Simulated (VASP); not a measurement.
# Li2O: X-ray absorption with a core hole

What does the core hole do to the absorption edge in Li2O? The cell has space group R-3m. The start is a cell from a database of measured crystal structures.

Main program and level: VASP 6.6.1; LDA; plane waves and PAW (O, O, Li_sv), in the first sound run; inputs show where later runs differ.

**1. Set-up**

It takes space group R-3m (No. 166, trigonal). The conventional cell has a = 3.624 Å, b = 3.624 Å, c = 7.970 Å, α = 90.00°, β = 90.00°, γ = 120.00°. O has 8 Li at 1.99 to 2.20 Å nearest. Nearest to Li lie 4 O at 1.99 to 2.20 Å. Farther neighbours and most contacts between anions are not listed.

**2. Supercell without a hole**

The cell without a hole gives, with ICORELEVEL = 1, the Kohn-Sham core levels of the initial state. It is a supercell, which puts a hole 5.7 Å from its nearest image.

INCAR reads:

```
SYSTEM = Li2O
PREC = Accurate
ENCUT = 500
EDIFF = 1E-05
NELM = 100
ISMEAR = 0
SIGMA = 0.05
LREAL = .FALSE.
ALGO = Normal
GGA = CA
NBANDS = 54
LWAVE = .FALSE.
LCHARG = .FALSE.
KPAR = 2
NCORE = 4
ICORELEVEL = 1
```

POSCAR reads:

```
Li2O
1.0
    0.0000000000      2.0923173756      5.3133333334
   -5.4360000000     -1.0461586878     -2.6566666667
    0.0000000000     -6.2769521266      0.0000000000
O O Li
1 5 12
Direct
    0.1666666667      0.3333333333      0.5000000000
    0.3333333333      0.6666666667      0.0000000000
    0.8333333333      0.6666666667      0.5000000000
    0.0000000000      0.0000000000      0.0000000000
    0.5000000000      0.0000000000      0.5000000000
    0.6666666667      0.3333333333      0.0000000000
    0.2916666667      0.3333333333      0.8750000000
    0.4583333333      0.6666666667      0.3750000000
    0.9583333333      0.6666666667      0.8750000000
    0.1250000000      0.0000000000      0.3750000000
    0.6250000000      0.0000000000      0.8750000000
    0.7916666667      0.3333333333      0.3750000000
    0.5416666667      0.3333333333      0.6250000000
    0.7083333333      0.6666666667      0.1250000000
    0.2083333333      0.6666666667      0.6250000000
    0.3750000000      0.0000000000      0.1250000000
    0.8750000000      0.0000000000      0.6250000000
    0.0416666667      0.3333333333      0.1250000000
```

KPOINTS reads:

```
Automatic mesh
0
Gamma
3 3 3
0 0 0
```

PAW data sets: O, O and Li_sv (PBE family, release 64).

Command:

```bash
mpirun -np 8 vasp_std
```

Output:

```text
[banner, memory and clock lines left out]
running    8 mpi-ranks, on    1 nodes
 distrk:  each k-point on    4 cores,    2 groups
 distr:  one band on    4 cores,    1 groups

 POSCAR found type information on POSCAR O O Li
 POSCAR found :  3 types and      18 ions
|                                                                             |
|               ----> ADVICE to this user running VASP <----                  |
|                                                                             |
|     You have a (more or less) 'large supercell' and for larger cells it     |
|     might be more efficient to use real-space projection operators.         |
|     Therefore, try LREAL= Auto in the INCAR file.                           |
|     Mind: For very accurate calculation, you might also keep the            |
|     reciprocal projection scheme (i.e. LREAL=.FALSE.).                      |
|                                                                             |

|                                                                             |
|               ----> ADVICE to this user running VASP <----                  |
|                                                                             |
|     You enforced a specific xc type in the INCAR file but a different       |
|     [... a line on the potential file left out ...]
|     I HOPE YOU KNOW WHAT YOU ARE DOING!                                     |
|                                                                             |

 LDA part: xc-table for (Slater(with rela. corr.)+CA(PZ))
 , standard interpolation
 POSCAR, INCAR and KPOINTS ok, starting setup
 FFT: planning ... GRIDC
 FFT: planning ... GRID_SOFT
 FFT: planning ... GRID
 WAVECAR not read
 entering main loop
       N       E                     dE             d eps       ncg     rms          rms(c)
DAV:   1     0.578632874243E+03    0.57863E+03   -0.30989E+04  1080   0.143E+03
DAV:   2    -0.206984102010E+02   -0.59933E+03   -0.55483E+03  1216   0.386E+02
DAV:   3    -0.902820920090E+02   -0.69584E+02   -0.69024E+02  1492   0.110E+02
DAV:   4    -0.101309535658E+03   -0.11027E+02   -0.10928E+02  1944   0.358E+01
DAV:   5    -0.101998546714E+03   -0.68901E+00   -0.68874E+00  1728   0.855E+00    0.173E+01
DAV:   6    -0.922255109430E+02    0.97730E+01   -0.38446E+01  1338   0.218E+01    0.805E+00
DAV:   7    -0.920071592713E+02    0.21835E+00   -0.53913E+00  1632   0.718E+00    0.401E+00
DAV:   8    -0.918135809832E+02    0.19358E+00   -0.78478E-01  1392   0.407E+00    0.951E-01
DAV:   9    -0.917953155226E+02    0.18265E-01   -0.12489E-01  1800   0.122E+00    0.325E-01
DAV:  10    -0.917977551502E+02   -0.24396E-02   -0.19374E-02  1544   0.458E-01    0.917E-02
DAV:  11    -0.917978251261E+02   -0.69976E-04   -0.12354E-03  1672   0.127E-01    0.455E-02
DAV:  12    -0.917978153445E+02    0.97816E-05   -0.13298E-04  1584   0.430E-02    0.238E-02
DAV:  13    -0.917978152688E+02    0.75762E-07   -0.10106E-05   976   0.167E-02
   1 F= -.91797815E+02 E0= -.91797815E+02  d E =-.260893E-24
```

Wall time 15 s (8 MPI ranks of AMD EPYC 7R43, shared host); peak memory 1.1 GiB; 1.9 min of CPU time.

The logs omit lines about the potential files and the build; timing stands in the text.

From OUTCAR (step 2):

```text
ion  position               nearest neighbor table
   1  0.167  0.333  0.500-  12 1.99  13 1.99  10 2.20  17 2.20   7 2.20  18 2.20   8 2.20  15 2.20

  LATTYP: Found a base centered monoclinic cell.
 ALAT       =     5.7104555958
 B/A-ratio  =     1.9038761124
 C/A-ratio  =     1.0992033860
 COS(beta)  =    -0.3664011287

 Subroutine GETGRP returns: Found  4 space group operations
 (whereof  2 operations were pure point group operations)

The static configuration has the point symmetry C_2 .
 The point group associated with its full space group is C_2h.

 Found     10 irreducible k-points:

   k-points           NKPTS =     10   k-points in BZ     NKDIM =     10   number of bands    NBANDS=     54

   dimension x,y,z NGX =    42 NGY =   48 NGZ =   48
   dimension x,y,z NGXF=    84 NGYF=   96 NGZF=   96

   ENCUT  =  500.0 eV  36.75 Ry    6.06 a.u.  10.41 11.20 11.44*2*pi/ulx,y,z

   NELECT =      72.0000    total number of electrons

 k-points in reciprocal lattice and weights: Automatic mesh
   0.00000000  0.00000000  0.00000000       0.037
   0.33333333 -0.00000000  0.00000000       0.148
   0.00000000  0.33333333  0.00000000       0.074
   0.33333333  0.33333333  0.00000000       0.074
   0.00000000 -0.00000000  0.33333333       0.074
   0.33333333 -0.00000000  0.33333333       0.148
  -0.33333333 -0.00000000  0.33333333       0.148
   0.00000000  0.33333333  0.33333333       0.148
   0.33333333  0.33333333  0.33333333       0.074
  -0.33333333 -0.33333333  0.33333333       0.074

 the core state eigenenergies are
   1-  1s   -503.3479
   2-  1s   -503.3474
   3-  1s   -503.3470
   4-  1s   -503.3474
   5-  1s   -503.3470
   6-  1s   -503.3482
   7-
   8-
   9-
  10-
  11-
  12-
  13-
  14-
  15-
  16-
  17-
  18-

 E-fermi :   0.4837

 k-point     1 :       0.0000    0.0000    0.0000
  band No.  band energies     occupation
    ...
     32      -0.2563      2.00000
     33      -0.2287      2.00000
     34       0.0021      2.00000
     35       0.0021      2.00000
     36       0.1310      2.00000
     37       3.8218      0.00000
     38       6.4143      0.00000
     39       6.4143      0.00000
     40       6.6188      0.00000
     41       6.6188      0.00000
    ...

 k-point     2 :       0.3333   -0.0000    0.0000
  band No.  band energies     occupation
    ...
     32      -0.6301      2.00000
     33      -0.4527      2.00000
     34      -0.4295      2.00000
     35      -0.2923      2.00000
     36      -0.0918      2.00000
     37       4.6263      0.00000
     38       5.9177      0.00000
     39       6.0284      0.00000
     40       6.1282      0.00000
     41       6.4104      0.00000
    ...

 k-point     3 :       0.0000    0.3333    0.0000
  band No.  band energies     occupation
    ...
     32      -0.5765      2.00000
     33      -0.5117      2.00000
     34      -0.2293      2.00000
     35      -0.1845      2.00000
     36       0.0371      2.00000
     37       4.6577      0.00000
     38       4.7488      0.00000
     39       6.1913      0.00000
     40       6.3530      0.00000
     41       6.9903      0.00000
    ...

  Total      -18.8671371    -18.8714029    -12.6070726      0.0000000      0.0011630      0.0000000
  in kB     -166.7328839   -166.7705812   -111.4113689      0.0000000      0.0102780      0.0000000
  external PRESSURE =    -148.3049447 kB  Pullay stress =       0.0000000 kB

  energy-cutoff  :      500.00
  volume of cell :      181.30
      direct lattice vectors                 reciprocal lattice vectors
     0.000000000  2.092317376  5.313333333    -0.091979397  0.000000000  0.188205772
    -5.436000000 -1.046158688 -2.656666667    -0.183958793  0.000000000  0.000000000
     0.000000000 -6.276952127  0.000000000     0.000000000 -0.159312988  0.062735257

 POSITION                                       TOTAL-FORCE (eV/Angst)
 -----------------------------------------------------------------------------------
     -1.81200     -3.13848      0.00000         0.000000     -0.000000      0.000000
     -3.62400     -0.00000     -0.00000        -0.000021      0.000000      0.000000
     -3.62400     -2.09232      2.65667        -0.000030     -0.000000      0.000000
      0.00000      0.00000      0.00000         0.000021     -0.000000      0.000000
      0.00000     -2.09232      2.65667         0.000030      0.000000      0.000000
     -1.81200      1.04616      2.65667         0.000000      0.000000      0.000000
     -1.81200     -5.23079      0.66417         0.000000      0.000036      0.152412
     -3.62400     -2.09232      0.66417         0.000027      0.000025      0.152330
     -3.62400     -4.18463      3.32083         0.000029      0.000021      0.152376
      0.00000     -2.09232      0.66417        -0.000027      0.000025      0.152330
      0.00000     -4.18463      3.32083        -0.000029      0.000021      0.152376
     -1.81200     -1.04616      3.32083         0.000000      0.000067      0.152436
     -1.81200     -3.13848      1.99250         0.000000     -0.000067     -0.152436
     -3.62400     -0.00000      1.99250         0.000029     -0.000021     -0.152376
     -3.62400     -4.18463     -0.66417         0.000027     -0.000025     -0.152330
      0.00000      0.00000      1.99250        -0.000029     -0.000021     -0.152376
      0.00000     -2.09232      4.64917        -0.000027     -0.000025     -0.152330
     -1.81200     -1.04616     -0.66417         0.000000     -0.000036     -0.152412
 -----------------------------------------------------------------------------------
    total drift:                                0.000002      0.000001      0.000002

  FREE ENERGIE OF THE ION-ELECTRON SYSTEM (eV)
  ---------------------------------------------------
  free  energy   TOTEN  =       -91.7978152688 eV

  energy  without entropy=      -91.7978152688  energy(sigma->0) =      -91.79781527

[... 3 further parts left out ...]
```

The PAW data sets were made with PBE, though LDA sets exist; this is a small mismatch.

This step gave:

```yaml
free_energy_toten: -91.7978 eV
fermi_energy: 0.4837 eV
pressure: -14.83 GPa
```

(Continued in part 2 of 3.)

[Lines on the potential files, build, host, timing and source positions are cut from VASP's logs without a mark.]

[Logs are printed without paths, hosts, clocks, repeated set-up lines and the standing remarks that a program may print on its own settings, such as how far it seeks lower states.]

[Hosts, paths, dates, database ids (printed as entryN), source tags and the programs' standing remarks are cut or masked in the printed files.]
